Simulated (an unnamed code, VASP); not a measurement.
**LiCl in two plane-wave programs**

Wanted: the spread between two codes on one cell, functional and k mesh. The cell is taken from a series of runs on this material, whose earlier steps may have relaxed, scaled, displaced or heated it; both programs get it as it stands.

Program: the unnamed code. Level of theory: plane waves, with VASP 6.6.1 beside it; r2SCANh with an exact-exchange share of 0.1. Results are calculated unless marked as measured.

### 1. The starting structure

Symmetry: Fm-3m, No. 225, cubic system. The conventional cell has a = 5.143 Å, b = 5.143 Å, c = 5.143 Å, α = 90.00°, β = 90.00°, γ = 90.00°. Nearest to Li lie 6 Cl at 2.57 Å. Cl has 6 Li at 2.57 Å nearest. Farther neighbours and most contacts between anions are not listed.

As a file:

```cif
data_structure
_symmetry_space_group_name_H-M 'Fm-3m'
_symmetry_Int_Tables_number 225
_cell_length_a 5.1430
_cell_length_b 5.1430
_cell_length_c 5.1430
_cell_angle_alpha 90.000
_cell_angle_beta 90.000
_cell_angle_gamma 90.000
_cell_volume 136.03
loop_
_atom_site_label
_atom_site_type_symbol
_atom_site_symmetry_multiplicity
_atom_site_Wyckoff_symbol
_atom_site_fract_x
_atom_site_fract_y
_atom_site_fract_z
_atom_site_occupancy
Li1 Li 4 a 0.00000 0.00000 0.00000 1
Cl1 Cl 4 b 0.50000 0.00000 0.00000 1
```

### 2. VASP: single point, r2SCANh with an exact-exchange share of 0.1

A single point takes one fixed geometry, so differences don't come from the geometry; what else differs is listed under the comparison.

Lines of VASP's logs that name or quote its potential files are left out.

The run reads the wave functions of an earlier VASP run, which isn't shown here.

The input, INCAR:

```
SYSTEM = LiCl
PREC = Accurate
ENCUT = 650
EDIFF = 1E-06
NELM = 100
ISMEAR = 0
SIGMA = 0.02
LREAL = .FALSE.
ALGO = Normal
LHFCALC = .TRUE.
AEXX = 0.1
METAGGA = R2SCAN
LASPH = .TRUE.
NBANDS = 11
PRECFOCK = Fast
LORBIT = 11
LWAVE = .FALSE.
LCHARG = .FALSE.
KPAR = 8
ISIF = 2
```

The input, POSCAR:

```
LiCl
1.0
    0.0000000000      2.5715000000      2.5715000000
    2.5715000000      0.0000000000      2.5715000000
    2.5715000000      2.5715000000      0.0000000000
Li Cl
1 1
Direct
    0.0000000000      0.0000000000      0.0000000000
    0.5000000000      0.5000000000      0.5000000000
```

The input, KPOINTS:

```
Automatic mesh
0
Gamma
6 6 6
0 0 0
```

The projector-augmented-wave data sets are Li_sv and Cl (PBE family, release 64).

Command:

```sh
mpirun -np 8 vasp_std
```

Numbers of over 12 decimals in the logs are rounded to 6 here.

The log of the run:

```text
[banner, memory and clock lines left out]
running    8 mpi-ranks, on    1 nodes
 distrk:  each k-point on    1 cores,    8 groups
 distr:  one band on    1 cores,    1 groups

 POSCAR found type information on POSCAR LiCl
 POSCAR found :  2 types and       2 ions
|                                                                             |
|           W    W    AA    RRRRR   N    N  II  N    N   GGGG   !!!           |
|           W    W   A  A   R    R  NN   N  II  NN   N  G    G  !!!           |
|           W    W  A    A  R    R  N N  N  II  N N  N  G       !!!           |
|           W WW W  AAAAAA  RRRRR   N  N N  II  N  N N  G  GGG   !            |
|           WW  WW  A    A  R   R   N   NN  II  N   NN  G    G                |
|           W    W  A    A  R    R  N    N  II  N    N   GGGG   !!!           |
|                                                                             |
|     For optimal performance we recommend to set                             |
|       NCORE = 2 up to number-of-cores-per-socket                            |
|     NCORE specifies how many cores store one orbital (NPAR=cpu/NCORE).      |
|     This setting can greatly improve the performance of VASP for DFT.       |
|     The default, NCORE=1 might be grossly inefficient on modern             |
|     multi-core architectures or massively parallel machines. Do your        |
|     Unfortunately you need to use the default for GW and RPA                |
|     calculations (for HF NCORE is supported but not extensively tested      |
|     yet).                                                                   |
|                                                                             |

|                                                                             |
|               ----> ADVICE to this user running VASP <----                  |
|                                                                             |
|     You enforced a specific xc type in the INCAR file but a different       |
|     [... a line on the potential file left out ...]
|     I HOPE YOU KNOW WHAT YOU ARE DOING!                                     |
|                                                                             |

 LDA part: xc-table for (None), standard interpolation
 found WAVECAR, reading the header
 POSCAR, INCAR and KPOINTS ok, starting setup
 FFT: planning ... GRIDC
 FFT: planning ... GRID_SOFT
 FFT: planning ... GRID
 reading WAVECAR
 the WAVECAR file was read successfully
 initial charge from wavefunction
 entering main loop
       N       E                     dE             d eps       ncg     rms          rms(c)
DAV:   1    -0.126845822770E+02   -0.12685E+02   -0.48607E-01   360   0.810E+00    0.981E-01
DAV:   2    -0.126882401835E+02   -0.36579E-02   -0.95906E-03   505   0.907E-01    0.560E-01
DAV:   3    -0.126883048301E+02   -0.64647E-04   -0.33591E-04   414   0.193E-01    0.322E-01
DAV:   4    -0.126879012915E+02    0.40354E-03   -0.63659E-05   502   0.717E-02    0.188E-01
DAV:   5    -0.126875575403E+02    0.34375E-03   -0.26006E-05   532   0.426E-02    0.110E-01
DAV:   6    -0.126873291678E+02    0.22837E-03   -0.54576E-06   412   0.267E-02    0.647E-02
DAV:   7    -0.126871833657E+02    0.14580E-03   -0.23049E-06   382   0.194E-02    0.374E-02
DAV:   8    -0.126870917214E+02    0.91644E-04   -0.83208E-07   376   0.129E-02    0.219E-02
DAV:   9    -0.126870343928E+02    0.57329E-04   -0.34969E-07   376   0.845E-03    0.127E-02
DAV:  10    -0.126869986723E+02    0.35721E-04   -0.15491E-07   356   0.559E-03    0.737E-03
DAV:  11    -0.126869764507E+02    0.22222E-04   -0.66338E-08   237   0.367E-03    0.431E-03
DAV:  12    -0.126869626490E+02    0.13802E-04   -0.31976E-08   203   0.259E-03    0.250E-03
DAV:  13    -0.126869540713E+02    0.85777E-05   -0.13665E-08   203   0.166E-03    0.145E-03
DAV:  14    -0.126869487208E+02    0.53505E-05   -0.55386E-09   203   0.106E-03    0.848E-04
DAV:  15    -0.126869453924E+02    0.33284E-05   -0.23732E-09   203   0.688E-04    0.495E-04
DAV:  16    -0.126869433225E+02    0.20698E-05   -0.10315E-09   203   0.453E-04    0.291E-04
DAV:  17    -0.126869420344E+02    0.12881E-05   -0.44778E-10   203   0.295E-04    0.173E-04
DAV:  18    -0.126869412309E+02    0.80349E-06   -0.19759E-10   194   0.194E-04
   1 F= -.12686941E+02 E0= -.12686941E+02  d E =-.307786E-60
```

Hardware: 8 MPI ranks of AMD EPYC 9R45 (Zen 5), shared host.

Parts of OUTCAR (step 2):

```text
ion  position               nearest neighbor table
   1  0.000  0.000  0.000-   2 2.57   2 2.57   2 2.57   2 2.57   2 2.57   2 2.57
   2  0.500  0.500  0.500-   1 2.57   1 2.57   1 2.57   1 2.57   1 2.57   1 2.57

  LATTYP: Found a face centered cubic cell.
 ALAT       =     5.1430000000

 Subroutine GETGRP returns: Found 48 space group operations
 (whereof 48 operations were pure point group operations)

The static configuration has the point symmetry O_h .

 Found     16 irreducible k-points:

   k-points           NKPTS =     16   k-points in BZ     NKDIM =    216   number of bands    NBANDS=     11

   dimension x,y,z NGX =    30 NGY =   30 NGZ =   30
   dimension x,y,z NGXF=    60 NGYF=   60 NGZF=   60

   ENCUT  =  650.0 eV  47.77 Ry    6.91 a.u.   7.56  7.56  7.56*2*pi/ulx,y,z

   NELECT =      10.0000    total number of electrons

 k-points in reciprocal lattice and weights: Automatic mesh
   0.00000000  0.00000000  0.00000000       0.005
   0.16666667  0.00000000  0.00000000       0.037
   0.33333333  0.00000000  0.00000000       0.037
   0.50000000  0.00000000  0.00000000       0.019
   0.16666667  0.16666667  0.00000000       0.028
   0.33333333  0.16666667  0.00000000       0.111
   0.50000000  0.16666667  0.00000000       0.111
  -0.33333333  0.16666667  0.00000000       0.111
  -0.16666667  0.16666667  0.00000000       0.056
[...]
-0.33333333  0.33333333  0.16666667       0.111
  -0.33333333  0.50000000  0.16666667       0.056

  exchange ACFDT corr.  =         0.00000000  see jH, gK, PRB 81, 115126

 average (electrostatic) potential at core
       1 -63.5369       2 -93.9136

 E-fermi :  -0.1248

 k-point     1 :       0.0000    0.0000    0.0000
  band No.  band energies     occupation
      1     -46.1544      2.00000
      2     -14.7415      2.00000
      3      -0.3534      2.00000
      4      -0.3534      2.00000
      5      -0.3534      2.00000
      6       7.5835      0.00000
      7      13.1064      0.00000
      8      13.1064      0.00000
      9      13.1065      0.00000
     10      15.8919      0.00000
    ...

 k-point     2 :       0.1667    0.0000    0.0000
  band No.  band energies     occupation
      1     -46.1539      2.00000
      2     -14.6054      2.00000
      3      -1.2261      2.00000
      4      -0.4283      2.00000
      5      -0.4283      2.00000
      6       8.2675      0.00000
      7      12.1202      0.00000
      8      12.7867      0.00000
      9      12.7872      0.00000
     10      14.4853      0.00000
    ...

 k-point     3 :       0.3333    0.0000    0.0000
  band No.  band energies     occupation
      1     -46.1525      2.00000
      2     -14.3098      2.00000
      3      -2.6450      2.00000
      4      -0.5674      2.00000
      5      -0.5674      2.00000
      6       8.2279      0.00000
      7      11.3050      0.00000
      8      11.3057      0.00000
      9      13.1253      0.00000
     10      16.4241      0.00000
    ...

  Total       -0.2494841     -0.2494841     -0.2494841      0.0000000      0.0000000      0.0000000
  in kB      -11.7534104    -11.7534104    -11.7534104      0.0000000      0.0000000      0.0000000
  external PRESSURE =     -11.7534104 kB  Pullay stress =       0.0000000 kB

  energy-cutoff  :      650.00
  volume of cell :       34.01
      direct lattice vectors                 reciprocal lattice vectors
     0.000000000  2.571500000  2.571500000    -0.194439043  0.194439043  0.194439043
     2.571500000  0.000000000  2.571500000     0.194439043 -0.194439043  0.194439043
     2.571500000  2.571500000  0.000000000     0.194439043  0.194439043 -0.194439043

 POSITION                                       TOTAL-FORCE (eV/Angst)
 -----------------------------------------------------------------------------------
      0.00000      0.00000      0.00000         0.000000     -0.000000      0.000000
      2.57150      2.57150      2.57150        -0.000000      0.000000     -0.000000
 -----------------------------------------------------------------------------------
    total drift:                               -0.000000      0.000000      0.000000

  FREE ENERGIE OF THE ION-ELECTRON SYSTEM (eV)
  ---------------------------------------------------
  free  energy   TOTEN  =       -12.6869412309 eV

  energy  without entropy=      -12.6869412309  energy(sigma->0) =      -12.68694123

 total charge
# of ion       s       p       d       tot
------------------------------------------
    1        2.003   0.011   0.000   2.014
    2        1.593   3.625   0.000   5.217
--------------------------------------------------
tot          3.596   3.635   0.000   7.231

[... 3 further parts left out ...]
```

The run ends at a pressure of -1.18 GPa.

### 3. The unnamed code: single point, r2SCANh with an exact-exchange share of 0.1

The unnamed code runs on its default PAW (the set named soft_2) files.

The same cell, functional, mesh and smearing now go to the unnamed code, which takes its cutoff from its data sets.

The input, input.yaml:

```yaml
crystal:
  lattice:
    - [0.0, 2.5715, 2.5715]
    - [2.5715, 0.0, 2.5715]
    - [2.5715, 2.5715, 0.0]
  atoms:
    - { symbol: Li, position: [0.0, 0.0, 0.0] }
    - { symbol: Cl, position: [0.5, 0.5, 0.5] }
kpoints:
  mp_grid: { grid: [6, 6, 6] }
  band_path:
    path:
      - [0.0, 0.0, 0.0]
      - [0.5, 0.0, 0.5]
      - [0.625, 0.25, 0.625]
      - [0.375, 0.375, 0.75]
      - [0.5, 0.5, 0.5]
      - [0.5, 0.25, 0.75]
      - [0.075, 0.075, 0.15]
    npoints: 1
hamiltonian:
  xc: r2scanh
scf:
  occupations: { method: gaussian, width: 0.02 }
  n_extra_bands: 5
output:
  eigenvalues: true
  populations: true
  write_density: true
  write_potential: true
  elf: true
  volumetric_format: npy
```

Command:

```sh
dft run input.yaml --threads 4 --pin off --max-ram 16384MiB --backend cpu --events-out ev --progress --plain --runs-dir out
```

The log of the run:

```text
scf.n_extra_bands = 5 over 5 filled bands (N_el = 10.0): the run solves 10 bands
Engine: dft, aarch64-unknown-linux-gnu
Pseudopotentials: kind: paw
Pseudopotential: Li, paw, valence charge 3, recommended cutoff 500 eV (meta_gga), Li.paw
Pseudopotential: Cl, paw, valence charge 7, recommended cutoff 500 eV (meta_gga), Cl.paw
Functional definition: r2SCANh
  parameter a = 0.1
  parameter k0 = 0.174
  parameter k1 = 0.065
  parameter a1 = 4.9479
  exchange = (1 - a)*r2scan_x(k0 = k0, k1 = k1, a1 = a1) + a*exact_x
  correlation = r2scan_c
Crystal: 2 atoms, lattice volume = 34.009 Å³
Basis set: ecut = 500 eV, 869 PW (Γ), exchange–correlation on 108×108×108 points (64 copies of the dense FFT grid, shifted against one another)
Bands: 10, of which v1, the nominal top of the filled ones, is band 5 counted from 1 (4 counted from 0)
Symmetry: 48 space group operations
Space group: Fm-3m (ITA 225), of the structure as read, at distance tolerance 3.2e-5 Å
k-points: 16 of 216
Non-local potential: Li, projectors of the file, l = 0: 3, l = 1: 2, l = 2: 1
Non-local potential: Cl, projectors of the file, l = 0: 2, l = 1: 2, l = 2: 2
PAW form: soft (Blöchl's): semilocal exchange-correlation on the pseudo side does not see the compensation charge
PAW frozen core: Cl, regenerated for the run's functional, and the local potential with it (the file was generated under x = pbe(κ = 0.804, μ = 0.219515), c = pbe(β = 0.066725))
PAW one-centre angular grid: Li, 302 points (default); XC on 327 of its mesh's 2665 points in the sphere
PAW one-centre angular grid: Cl, 302 points (default); XC on 160 Gauss nodes
Initial density: superposition of atomic densities (neutral atoms: chi_scale 0, normalization atom), corrected by the library's trained network
Initial wavefunctions: pseudopotential atomic-orbital guess
Functional: x = r2scan, c = r2scan; τ floored in thin density (d = 2e-4 eV/Å³), warm-up for x = 0.9 r2scan + 0.1 exact, c = r2scan; τ floored in thin density (d = 2e-4 eV/Å³)
SCF iter   1: F=—  HF=-1292.771135 eV  |F-HF|=—  |Δ(HF+E_count)|=         —  Δρ=4.41e-3  dr2=3.25e-3  dr2_τ=2.01e-3  ethr=1.77e-3  ⟨swp⟩=2.0  Hψ=1141  notcnv=0
preconditioner: auto → none  [insulator: Δε(μ)=7.147 eV  Ē_g=16.005 eV  σ=0.020 eV  W_gap=1.00  n_scr=8 (ndim 8)  ℏωp=18.0 eV  f_vac=0.000  D(μ)=0.00/eV (n_scr^D=0)]
SCF iter   2: F=-1292.791617 eV  HF=-1292.791557 eV  |F-HF|=6.05e-5  |Δ(HF+E_count)|=   2.04e-2  Δρ=2.04e-3  dr2=7.32e-4  dr2_τ=4.18e-5  ethr=3.25e-5  ⟨swp⟩=4.3  Hψ=487  notcnv=0  defer=5
SCF 1 stopped early in 2 iterations: F = -1292.791617 eV  dr2 = 7.32e-4
  greatest PAW one-centre occupation: 0.999 electrons in one spin orbital (limit 2), on the Li atom at site 0 (counted from 0), in its partial waves of l = 0
Initial density: handed on by an earlier stage of this run
Initial wavefunctions: those handed on with the density
Functional: x = 0.9 r2scan + 0.1 exact, c = r2scan; τ floored in thin density (d = 2e-4 eV/Å³)
Frozen-core exchange: fock
SCF iter   1: F=—  HF=-1292.727509 eV  |F-HF|=—  |Δ(HF+E_count)|=         —  Δρ=2.65e-3  dr2=1.28e-3  dr2_τ=1.82e-5  ethr=7.32e-5  ⟨swp⟩=4.4  Hψ=505  notcnv=0
preconditioner: auto → none  [insulator: Δε(μ)=7.878 eV  Ē_g=16.914 eV  σ=0.020 eV  W_gap=1.00  n_scr=8 (ndim 8)  ℏωp=18.0 eV  f_vac=0.000  D(μ)=0.00/eV (n_scr^D=0)]
SCF iter   2: F=—  HF=-1292.727486 eV  |F-HF|=—  |Δ(HF+E_count)|=   2.33e-5  Δρ=1.31e-3  dr2=3.90e-4  dr2_τ=8.22e-6  ethr=1.17e-5  ⟨swp⟩=2.0  Hψ=265  notcnv=0
iter 3 solved again at ethr=1.30e-8 eV; its pass at ethr=2.73e-6 eV (dr2=1.30e-6 eV) is discarded
SCF iter   3: F=—  HF=-1292.727512 eV  |F-HF|=—  |Δ(HF+E_count)|=   2.61e-5  Δρ=5.86e-5  dr2=3.15e-6  dr2_τ=3.77e-7  ethr=1.30e-8  ⟨swp⟩=4.0  Hψ=582  notcnv=0
SCF iter   4: F=—  HF=-1292.727559 eV  |F-HF|=—  |Δ(HF+E_count)|=   4.77e-5  Δρ=2.66e-5  dr2=1.78e-7  dr2_τ=5.48e-9  ethr=1.30e-8  ⟨swp⟩=4.0  Hψ=350  notcnv=0
SCF iter   5: F=-1292.727559 eV  HF=-1292.727559 eV  |F-HF|=4.47e-9  |Δ(HF+E_count)|=   5.24e-8  Δρ=4.23e-6  dr2=7.29e-9  dr2_τ=4.66e-10  ethr=1.73e-9  ⟨swp⟩=2.9  Hψ=331  notcnv=0  defer=2
SCF 2 converged in 5 iterations: F = -1292.727559 eV  dr2 = 7.29e-9
hybrid outer 1: dexx = +2.626e-5 eV, tail = 3.98e-8 eV
Frozen-core exchange: fock
SCF iter   1: F=—  HF=-1292.727561 eV  |F-HF|=—  |Δ(HF+E_count)|=         —  Δρ=4.75e-6  dr2=3.03e-9  dr2_τ=1.25e-9  ethr=1.00e-8  ⟨swp⟩=5.2  Hψ=468  notcnv=0
preconditioner: auto → none  [insulator: Δε(μ)=7.878 eV  Ē_g=16.905 eV  σ=0.020 eV  W_gap=1.00  n_scr=8 (ndim 8)  ℏωp=18.0 eV  f_vac=0.000  D(μ)=0.00/eV (n_scr^D=0)]
SCF iter   2: F=-1292.727561 eV  HF=-1292.727561 eV  |F-HF|=8.69e-10  |Δ(HF+E_count)|=   5.66e-9  Δρ=1.85e-6  dr2=3.81e-10  dr2_τ=1.27e-10  ethr=3.03e-11  ⟨swp⟩=3.8  Hψ=328  notcnv=0
SCF 3 converged in 2 iterations: F = -1292.727561 eV  dr2 = 3.81e-10
hybrid outer 2: dexx = +2.100e-10 eV, tail = 1.36e-9 eV, Δε = 5.52e-5 eV (about 1.12e-5 eV left of the loop's levels)
NSCF: frozen V_eff on 7 k-points
hybrid SCF converged: 2 outer / 7 inner (+2 warm-up), last move |dexx| = 2.10e-10 eV, tail = 1.36e-9 eV
Stability not checked: this state was not tested for a lower state beside it, because the functional holds exact exchange (a hybrid, or Hartree-Fock), whose exchange loop this test does not read (fock_operator; see scf.lower_state_search)
Free energy (F): -1292.727561 eV
Frozen-core exchange: fock
Harris-Foulkes:  -1292.727561 eV  (|F-HF|=8.69e-10)
Internal energy: -1292.727561 eV  (E = F + TS)
E sigma→0 (E₀):  -1292.727561 eV
Fermi energy:    4.714972 eV
--- Per-component energies (eV) ---
  E_band       = -119.195669
  E_kinetic    = 183.445329
  E_local      = -326.150908  (includes V_loc(G=0)·N_el)
  E_nonlocal   = -5.009662
  E_hartree    = 95.305971
  E_xc         = -104.909599
  E_vxc        = -136.237214  (∫ρ·V_xc dr)
  E_exx        = -12.404057  (= α·E_x^exact, valence–valence)
  E_paw        = -686.500501  (= ΣΔE_a)
  E_vpaw       = -7.898861  (= ΣTr[D̂ρ^β])
  E_aug_tail   = -0.000067  (compensation charges beyond the density's cutoff)
  E_vtau       = 6.852132  (kinetic-family band-sum trace: ∫τ·v_τ [+ j·A + Jᵃ·Aᵃ] dr)
  E_ewald      = -436.344230
  E_core_change = -0.159839  (= ΣΔE_core)
  E_smearing   = -0.000000  (= −TS)
  E_closure    = -0.000000  (closes the sum)
  Σ components = -1292.727561   (vs F -1292.727561, Δ=2.27e-13)
--- Band table (eV; the first three rows and the last of 16) ---
  k-point 0: bands = ["-44.9565", "-13.6127", "0.7760", "0.7760", "0.7760", "8.6539", "14.1030", "14.1030", "14.1030", "16.7575"]
  k-point 1: bands = ["-44.9558", "-13.4754", "-0.1042", "0.7009", "0.7009", "9.3572", "13.1651", "13.8166", "13.8166", "15.4554"]
  k-point 2: bands = ["-44.9545", "-13.1773", "-1.5313", "0.5614", "0.5614", "9.3442", "12.3699", "12.3699", "14.1835", "17.3008"]
  k-point 15: bands = ["-44.9529", "-12.7675", "-1.8357", "-0.9304", "-0.3397", "11.0194", "11.5846", "13.8154", "13.8749", "17.7083"]
--- Löwdin populations: 2 sites ---
  site symbol       q [e]
     0     Li      2.3056
     1     Cl      7.6411
  spilling = 0.005332 (of n_electrons = 10.000000)
```

Wall time 12 s (4 threads of Arm Neoverse V2, shared host); peak memory 1.1 GiB.

### 4. Differences

Known differences besides the potentials themselves: exact exchange at q = 0 is treated differently, which shows on coarse meshes; VASP keeps PBE cores, the unnamed code makes them for the functional; the cutoff is 500 eV in the unnamed code and 650 eV in VASP; VASP takes a coarser grid for exact exchange (PRECFOCK = Fast). Total energies have different zeros and are not compared.

Compared:

```csv
quantity,unnamed code,VASP,difference
gap on the k mesh (eV),7.878,7.937,-0.059
```

A gap on the mesh is an upper bound, since the band edges may lie between its points.

### 5. Summary of results

```yaml
difference_in_gap_on_the_k_mesh_single_point_r2scanh_with_an_exact_exchange_share_of_0p1: -0.059 eV
```

In words: The difference in gap on the k mesh is -0.059 eV (single point, r2SCANh with an exact-exchange share of 0.1), within the 0.08 eV picked in this series as the mark of a large difference. How closely two codes agree says nothing of how well the functional describes the real material.

[Lines on the potential files, build, host, timing and source positions are cut from VASP's logs without a mark.]

[Logs are printed without paths, hosts, clocks, repeated set-up lines and the standing remarks that a program may print on its own settings, such as how far it seeks lower states.]

[Hosts, paths, dates, database ids (printed as entryN), source tags and the programs' standing remarks are cut or masked in the printed files.]

[VASP runs that did not converge can be left out without a line of their own.]
